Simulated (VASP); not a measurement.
# BP: quasiparticle gap under strain

Wanted: the deformation potential of the gap of BP, from G0W0. The cell is of the zinc-blende type, one of the forms listed for this formula. The start is a cell from a database of measured crystal structures.

Main program and level: VASP 6.6.1; PBE; plane waves and PAW (P_GW, B_GW), in the first sound run; inputs show where later runs differ.

### Step 1. Starting point

Symmetry: F-43m, No. 216, cubic system. Conventional cell: a = 4.538 Å, b = 4.538 Å, c = 4.538 Å, α = 90.00°, β = 90.00°, γ = 90.00°. Nearest to P lie 4 B at 1.97 Å. B has 4 P at 1.97 Å nearest. Farther neighbours are not listed.

### Step 2. Ground state

The orbitals come from a self-consistent PBE run with a tight EDIFF and a narrow smearing. KPOINTS_OPT adds the bands along a path, which shows whether the mesh holds the band edges.

INCAR reads:

```
SYSTEM = BP
PREC = Accurate
ENCUT = 340
EDIFF = 1E-08
NELM = 100
ISMEAR = 0
SIGMA = 0.01
LREAL = .FALSE.
ALGO = Normal
GGA = PE
NBANDS = 10
LORBIT = 11
LWAVE = .TRUE.
LCHARG = .FALSE.
KPAR = 8
```

POSCAR reads:

```
BP
1.0
    0.0000000000      2.2690000000      2.2690000000
    2.2690000000      0.0000000000      2.2690000000
    2.2690000000      2.2690000000      0.0000000000
P B
1 1
Direct
    0.7500000000      0.7500000000      0.7500000000
    0.0000000000      0.0000000000      0.0000000000
```

KPOINTS reads:

```
Automatic mesh
0
Gamma
6 6 6
0 0 0
```

KPOINTS_OPT reads:

```
Line mode
12
Line-mode
Reciprocal
  0.00000000   0.00000000   0.00000000 GAMMA
  0.50000000   0.00000000   0.50000000 X

  0.50000000   0.00000000   0.50000000 X
  0.50000000   0.25000000   0.75000000 W

  0.50000000   0.25000000   0.75000000 W
  0.37500000   0.37500000   0.75000000 K

  0.37500000   0.37500000   0.75000000 K
  0.00000000   0.00000000   0.00000000 GAMMA

  0.00000000   0.00000000   0.00000000 GAMMA
  0.50000000   0.50000000   0.50000000 L

  0.50000000   0.50000000   0.50000000 L
  0.62500000   0.25000000   0.62500000 U

  0.62500000   0.25000000   0.62500000 U
  0.50000000   0.25000000   0.75000000 W

  0.50000000   0.25000000   0.75000000 W
  0.50000000   0.50000000   0.50000000 L

  0.50000000   0.50000000   0.50000000 L
  0.37500000   0.37500000   0.75000000 K

  0.62500000   0.25000000   0.62500000 U
  0.50000000   0.00000000   0.50000000 X
```

Potentials, in the order of the species: P_GW and B_GW (PBE family, release 64).

Launch:

```
> mpirun -np 8 vasp_std
```

Output:

```text
[banner, memory and clock lines left out]
running    8 mpi-ranks, on    1 nodes
 distrk:  each k-point on    1 cores,    8 groups
 distr:  one band on    1 cores,    1 groups

 POSCAR found type information on POSCAR P B
 POSCAR found :  2 types and       2 ions
|                                                                             |
|           W    W    AA    RRRRR   N    N  II  N    N   GGGG   !!!           |
|           W    W   A  A   R    R  NN   N  II  NN   N  G    G  !!!           |
|           W    W  A    A  R    R  N N  N  II  N N  N  G       !!!           |
|           W WW W  AAAAAA  RRRRR   N  N N  II  N  N N  G  GGG   !            |
|           WW  WW  A    A  R   R   N   NN  II  N   NN  G    G                |
|           W    W  A    A  R    R  N    N  II  N    N   GGGG   !!!           |
|                                                                             |
|     For optimal performance we recommend to set                             |
|       NCORE = 2 up to number-of-cores-per-socket                            |
|     NCORE specifies how many cores store one orbital (NPAR=cpu/NCORE).      |
|     This setting can greatly improve the performance of VASP for DFT.       |
|     The default, NCORE=1 might be grossly inefficient on modern             |
|     multi-core architectures or massively parallel machines. Do your        |
|     Unfortunately you need to use the default for GW and RPA                |
|     calculations (for HF NCORE is supported but not extensively tested      |
|     yet).                                                                   |
|                                                                             |

 LDA part: xc-table for (Slater+PW92), standard interpolation
 POSCAR, INCAR and KPOINTS ok, starting setup
 FFT: planning ... GRIDC
 FFT: planning ... GRID_SOFT
 FFT: planning ... GRID
 WAVECAR not read
 entering main loop
       N       E                     dE             d eps       ncg     rms          rms(c)
DAV:   1     0.839111538753E+01    0.83911E+01   -0.34640E+03   320   0.597E+02
DAV:   2    -0.130382464831E+02   -0.21429E+02   -0.20218E+02   528   0.124E+02
DAV:   3    -0.136168793553E+02   -0.57863E+00   -0.57606E+00   430   0.166E+01
DAV:   4    -0.136225206308E+02   -0.56413E-02   -0.56380E-02   480   0.203E+00
DAV:   5    -0.136225882378E+02   -0.67607E-04   -0.67605E-04   426   0.179E-01    0.450E+00
DAV:   6    -0.129868592699E+02    0.63573E+00   -0.15681E+00   498   0.706E+00    0.205E+00
DAV:   7    -0.128956855312E+02    0.91174E-01   -0.21442E-01   482   0.270E+00    0.785E-01
DAV:   8    -0.128859872938E+02    0.96982E-02   -0.29611E-02   412   0.106E+00    0.915E-02
DAV:   9    -0.128863431017E+02   -0.35581E-03   -0.73370E-04   396   0.201E-01    0.465E-02
DAV:  10    -0.128864924372E+02   -0.14934E-03   -0.21529E-04   384   0.110E-01    0.114E-02
DAV:  11    -0.128864929741E+02   -0.53689E-06   -0.14471E-05   488   0.244E-02    0.407E-03
DAV:  12    -0.128864940081E+02   -0.10340E-05   -0.18669E-06   392   0.113E-02    0.713E-04
DAV:  13    -0.128864938662E+02    0.14194E-06   -0.71431E-08   446   0.173E-03    0.259E-04
DAV:  14    -0.128864938618E+02    0.43426E-08   -0.72731E-09   322   0.596E-04
   1 F= -.12886494E+02 E0= -.12886494E+02  d E =-.283653E-26
 Start KPOINTS_OPT (optional k-point list driver)
k-point batch [1-16\120]
       N       E                     dE             ncg
DAV:   1     0.525756081501E+03   -0.23781E+04      320
DAV:   2     0.165954122025E+03   -0.35980E+03      554
DAV:   3     0.157852880949E+03   -0.81012E+01      452
DAV:   4     0.157808756163E+03   -0.44125E-01      478
DAV:   5     0.157807919763E+03   -0.83640E-03      456
DAV:   6     0.157807915350E+03   -0.44130E-05      464
DAV:   7     0.157807915295E+03   -0.54952E-07      488
DAV:   8     0.157807915295E+03   -0.11846E-09      488
[...]
k-point batch [113-120\120]
       N       E                     dE             ncg
DAV:   1     0.255704457798E+04   -0.21499E+04      160
DAV:   2     0.241270054308E+04   -0.14434E+03      288
DAV:   3     0.241032844247E+04   -0.23721E+01      246
DAV:   4     0.241031693950E+04   -0.11503E-01      256
DAV:   5     0.241031690699E+04   -0.32513E-04      224
DAV:   6     0.241031690672E+04   -0.26690E-06      240
DAV:   7     0.241031690672E+04   -0.40372E-08      240
 writing wavefunctions
```

It took 4.4 s on 8 MPI ranks of Intel Xeon Platinum 8259CL at 2.50GHz (Skylake/Cascade Lake), shared host; peak memory 0.92 GiB.

The logs omit lines about the potential files and the build; timing stands in the text.

From OUTCAR (step 2):

```text
ion  position               nearest neighbor table
   1  0.750  0.750  0.750-   2 1.97   2 1.97   2 1.97   2 1.97
   2  0.000  0.000  0.000-   1 1.97   1 1.97   1 1.97   1 1.97

  LATTYP: Found a face centered cubic cell.
 ALAT       =     4.5380000000

 Subroutine GETGRP returns: Found 24 space group operations
 (whereof 24 operations were pure point group operations)

The static configuration has the point symmetry T_d .

 Found     16 irreducible k-points:

   k-points           NKPTS =     16   k-points in BZ     NKDIM =     16   number of bands    NBANDS=     10

   dimension x,y,z NGX =    20 NGY =   20 NGZ =   20
   dimension x,y,z NGXF=    40 NGYF=   40 NGZF=   40

   ENCUT  =  340.0 eV  24.99 Ry    5.00 a.u.   4.82  4.82  4.82*2*pi/ulx,y,z

   NELECT =       8.0000    total number of electrons

 k-points in reciprocal lattice and weights: Automatic mesh
   0.00000000  0.00000000  0.00000000       0.005
   0.16666667  0.00000000  0.00000000       0.037
   0.33333333  0.00000000  0.00000000       0.037
   0.50000000  0.00000000  0.00000000       0.019
   0.16666667  0.16666667  0.00000000       0.028
   0.33333333  0.16666667  0.00000000       0.111
   0.50000000  0.16666667  0.00000000       0.111
  -0.33333333  0.16666667  0.00000000       0.111
  -0.16666667  0.16666667  0.00000000       0.056
[...]
-0.33333333  0.33333333  0.16666667       0.111
  -0.33333333  0.50000000  0.16666667       0.056

 average (electrostatic) potential at core
       1 -72.7025       2 -25.0907

 E-fermi :   7.2114

 k-point     1 :       0.0000    0.0000    0.0000
  band No.  band energies     occupation
      1      -8.3243      2.00000
      2       7.1395      2.00000
      3       7.1395      2.00000
      4       7.1395      2.00000
      5      10.5408      0.00000
      6      10.5408      0.00000
      7      10.5408      0.00000
      8      14.5124      0.00000
      9      18.6608      0.00000
    ...

 k-point     2 :       0.1667    0.0000    0.0000
  band No.  band energies     occupation
      1      -7.8264      2.00000
      2       4.3046      2.00000
      3       6.4757      2.00000
      4       6.4757      2.00000
      5      11.1567      0.00000
      6      11.4438      0.00000
      7      11.4438      0.00000
      8      15.8049      0.00000
      9      18.0116      0.00000
    ...

 k-point     3 :       0.3333    0.0000    0.0000
  band No.  band energies     occupation
      1      -6.4090      2.00000
      2       0.4080      2.00000
      3       5.6732      2.00000
      4       5.6732      2.00000
      5      11.0303      0.00000
      6      11.9922      0.00000
      7      11.9922      0.00000
      8      17.2556      0.00000
      9      18.9582      0.00000
    ...

  Total        0.0918962      0.0918962      0.0918962      0.0000000     -0.0000000     -0.0000000
  in kB        6.3019465      6.3019465      6.3019465      0.0000000     -0.0000000     -0.0000000
  external PRESSURE =       6.3019465 kB  Pullay stress =       0.0000000 kB

  energy-cutoff  :      340.00
  volume of cell :       23.36
      direct lattice vectors                 reciprocal lattice vectors
     0.000000000  2.269000000  2.269000000    -0.220361393  0.220361393  0.220361393
     2.269000000  0.000000000  2.269000000     0.220361393 -0.220361393  0.220361393
     2.269000000  2.269000000  0.000000000     0.220361393  0.220361393 -0.220361393

 POSITION                                       TOTAL-FORCE (eV/Angst)
 -----------------------------------------------------------------------------------
      3.40350      3.40350      3.40350         0.000000      0.000000      0.000000
      0.00000      0.00000      0.00000        -0.000000     -0.000000     -0.000000
 -----------------------------------------------------------------------------------
    total drift:                                0.000000      0.000000      0.000000

  FREE ENERGIE OF THE ION-ELECTRON SYSTEM (eV)
  ---------------------------------------------------
  free  energy   TOTEN  =       -12.8864938618 eV

  energy  without entropy=      -12.8864938618  energy(sigma->0) =      -12.88649386

 total charge
# of ion       s       p       d       tot
------------------------------------------
    1        1.085   1.778   0.145   3.008
    2        0.640   1.207   0.000   1.847
--------------------------------------------------
tot          1.725   2.985   0.145   4.855

[... 3 further parts left out ...]
```

Numbers from this step:

| Quantity | Value |
| --- | --- |
| free energy (TOTEN) | -12.89 eV |
| Fermi energy | 7.211 eV |
| pressure | 0.6302 GPa |
| least gap on mesh and path | 1.235 eV |
| least direct gap on mesh and path | 3.401 eV |

The highest empty bands on the path are converged less tightly, to about 0.1 eV. Electronic bands along the path, in eV, zero at the valence-band top; v1 is the highest filled band, c1 the lowest empty one:

```tsv
point	v3	v2	v1	c1	c2	c3	c4
Γ	0.00	0.00	0.00	3.40	3.40	3.40	7.37
0.45 of the way	-3.19	-2.48	-2.48	1.97	5.47	7.20	7.20
X	-8.59	-4.11	-4.11	1.33	1.66	12.08	12.08
0.45 of the way	-8.40	-4.82	-4.76	2.65	3.10	10.50	11.27
W	-8.06	-5.67	-5.47	5.33	6.76	7.24	7.44
0.55 of the way	-8.12	-6.09	-4.29	3.32	6.08	8.64	9.46
K	-8.17	-6.22	-3.50	2.14	6.00	9.71	10.60
0.55 of the way	-4.42	-3.45	-0.88	4.63	4.79	5.81	8.30
Γ	0.00	0.00	0.00	3.40	3.40	3.40	7.37
0.45 of the way	-4.30	-1.00	-1.00	4.02	4.67	4.67	9.39
L	-9.04	-1.76	-1.76	3.77	4.71	4.71	10.14
0.45 of the way	-8.66	-3.88	-2.44	3.41	6.28	6.38	9.97
U	-8.17	-6.22	-3.50	2.14	6.00	9.71	10.60
0.45 of the way	-8.12	-6.09	-4.29	3.32	6.08	8.64	9.46
W	-8.06	-5.67	-5.47	5.33	6.76	7.24	7.44
0.45 of the way	-8.36	-4.82	-3.34	4.25	5.32	8.75	9.57
L	-9.04	-1.76	-1.76	3.77	4.71	4.71	10.14
0.55 of the way	-8.51	-4.51	-2.66	3.15	6.86	7.09	9.41
K	-8.17	-6.22	-3.50	2.14	6.00	9.71	10.60
jump to U	-8.17	-6.22	-3.50	2.14	6.00	9.71	10.60
0.55 of the way	-8.49	-4.93	-3.98	1.60	2.77	11.46	11.71
X	-8.59	-4.11	-4.11	1.33	1.66	12.08	12.08
```

Of the projections kept (P, B), the largest for each band there; the rest of the weight can lie on other orbitals:

```tsv
point	v3	v2	v1	c1	c2	c3	c4
Γ	P 0.54	P 0.54	P 0.54	P 0.74	P 0.74	P 0.74	B 0.52
X	B 0.56	P 0.59	P 0.59	P 0.57	P 0.75	P 0.54	P 0.54
W	B 0.60	P 0.67	P 0.56	B 0.58	P 1.00	B 0.55	P 0.70
K	B 0.57	P 0.62	P 0.59	P 0.64	P 0.61	P 0.59	P 0.62
Γ	P 0.54	P 0.54	P 0.54	P 0.74	P 0.74	P 0.74	B 0.52
L	P 0.53	P 0.58	P 0.58	P 0.60	P 0.72	P 0.72	B 0.73
```

The electronic bands as a text plot (rows in eV, shown from -8.0 to 6.5 only):

```
    6.2 |   +        + +++  ++              +  +++ +
    5.6 |                    ++                     +     +
    5.0 |  +         ++       ++      +++ ++      ++ +++ +    +
    4.4 | +  +      +        ++++    +   ++      +  ++ ++
    3.8 |+    +     +  +    +  +++ +++++++++          +++++
    3.2 |++               ++     ++         +   +          +
    2.6 |  ++  +   +    +                    ++             +  +
    2.0 |       + ++     +                     +             ++ +
    1.4 |    ++++++                                            ++
    0.8 |
    0.2 |                       ***
   -0.4 |**                    * * **
   -1.0 |  *                 ** *  * **
   -1.6 |  **               *  *       ****             **
   -2.2 |   *              *   *    *      **         ** **
   -2.8 |    *            *                * *       *     **
   -3.5 |     **        **    *      *        **      *   *  **
   -4.1 |    *  ***          *              *   *   **         **
   -4.7 |          *   *      *                    *       *   *
   -5.3 |     *     ***     **        *      *   ** *
   -5.9 |            ***  **                  * ****        * *
   -6.5 |      *        **  *          *       *             *
   -7.1 |       *          *
   -7.7 |                 *                        *
         Γ       X    W  K        Γ      L     U  W     L   K|U X
```

The cell has a gap of 1.23 eV on mesh and path.

### Step 3. Empty bands

The next step needs empty bands that the ground-state run didn't converge, so the Hamiltonian is diagonalised exactly for NBANDS bands, in a single step. LOPTICS writes the k-derivatives of the orbitals (WAVEDER), which give the long-wavelength limit of the screening.

INCAR reads:

```
SYSTEM = BP
PREC = Accurate
ENCUT = 340
ISMEAR = 0
SIGMA = 0.01
LREAL = .FALSE.
GGA = PE
NBANDS = 104
ALGO = Exact
NELM = 1
LWAVE = .TRUE.
LCHARG = .FALSE.
LOPTICS = .TRUE.
NEDOS = 1000
CSHIFT = 0.1
```

POSCAR is that of step 2.

KPOINTS is that of step 2.

Launch:

```
> mpirun -np 8 vasp_std
```

Output:

```text
[banner, memory and clock lines left out]
running    8 mpi-ranks, on    1 nodes
 distrk:  each k-point on    8 cores,    1 groups
 distr:  one band on    1 cores,    8 groups

 POSCAR found type information on POSCAR P B
 POSCAR found :  2 types and       2 ions
 [... a notice as in an earlier step ...]

 LDA part: xc-table for (Slater+PW92), standard interpolation
 found WAVECAR, reading the header
  number of bands has changed, file:    10 present:   104
  trying to continue reading WAVECAR, but it might fail
 POSCAR, INCAR and KPOINTS ok, starting setup
 FFT: planning ... GRIDC
 FFT: planning ... GRID_SOFT
 FFT: planning ... GRID
 reading WAVECAR
 random initialization beyond band           10
 the WAVECAR file was read successfully
 initial charge from wavefunction
 entering main loop
       N       E                     dE             d eps       ncg     rms          rms(c)
DIA:   1    -0.128864938521E+02   -0.12886E+02    0.00000E+00     0   0.000E+00
   1 F= -.12886494E+02 E0= -.12886494E+02  d E =-.228778E-66
 writing wavefunctions
 optical routines
 imaginary and real dielectric function
 recalculating local potential from charge density
 direction            1
 direction            2
 direction            3
```

Run time: 3 s. Hardware: 8 MPI ranks; peak memory 0.85 GiB; 16 s of CPU time.

OUTCAR, selected parts (step 3):

```text
The static configuration has the point symmetry T_d .

 Found     16 irreducible k-points:

   k-points           NKPTS =     16   k-points in BZ     NKDIM =     16   number of bands    NBANDS=    104

   NELECT =       8.0000    total number of electrons

 E-fermi :   7.2595

 k-point     1 :       0.0000    0.0000    0.0000
  band No.  band energies     occupation
      1      -8.3243      2.00000
      2       7.1395      2.00000
      3       7.1395      2.00000
      4       7.1395      2.00000
      5      10.5408      0.00000
      6      10.5408      0.00000
      7      10.5408      0.00000
      8      14.5124      0.00000
      9      18.6606      0.00000
    ...

  Total        0.0919372      0.0919372      0.0919372     -0.0000000      0.0000000     -0.0000000
  in kB        6.3047584      6.3047584      6.3047584     -0.0000000      0.0000000     -0.0000000
  external PRESSURE =       6.3047584 kB  Pullay stress =       0.0000000 kB

  FREE ENERGIE OF THE ION-ELECTRON SYSTEM (eV)
  ---------------------------------------------------
  free  energy   TOTEN  =       -12.8864938521 eV

  energy  without entropy=      -12.8864938521  energy(sigma->0) =      -12.88649385

 plasma frequency squared (from intraband transitions) (eV^2)
  --------------------------------------------------------------------------------------
       0.000      -0.000       0.000
      -0.000       0.000      -0.000
       0.000      -0.000       0.000

[... 13 parts as in an earlier step ...]

[... 1 further part left out ...]
```

The gap is read on the k-mesh alone, so it is an upper bound where the band edges lie off the mesh.

A gap read on the k-mesh alone can miss the band edges.

This step gave:

- gap on the k-mesh: 1.332 eV
- least direct gap on the k-mesh: 3.401 eV

WAVECAR now holds 104 bands for 8 electrons. Its independent-particle dielectric tensor has xx, yy, zz = 10.7, 10.7, 10.7 on this mesh, which isn't tested for convergence in mesh or bands and lacks local fields.

(Part 1 of 4 ends here.)

[Lines on the potential files, build, host, timing and source positions are cut from VASP's logs without a mark.]

[Logs are printed without paths, hosts, clocks, repeated set-up lines and the standing remarks that a program may print on its own settings, such as how far it seeks lower states.]

[Hosts, paths, dates, database ids (printed as entryN), source tags and the programs' standing remarks are cut or masked in the printed files.]

[Pressures printed for these runs are not shown converged in the cutoff: they can be off by several GPa and have the wrong sign.]

[In band tables of VASP the shares of atoms and orbitals are scaled to a sum of 1 inside the atoms' spheres.]
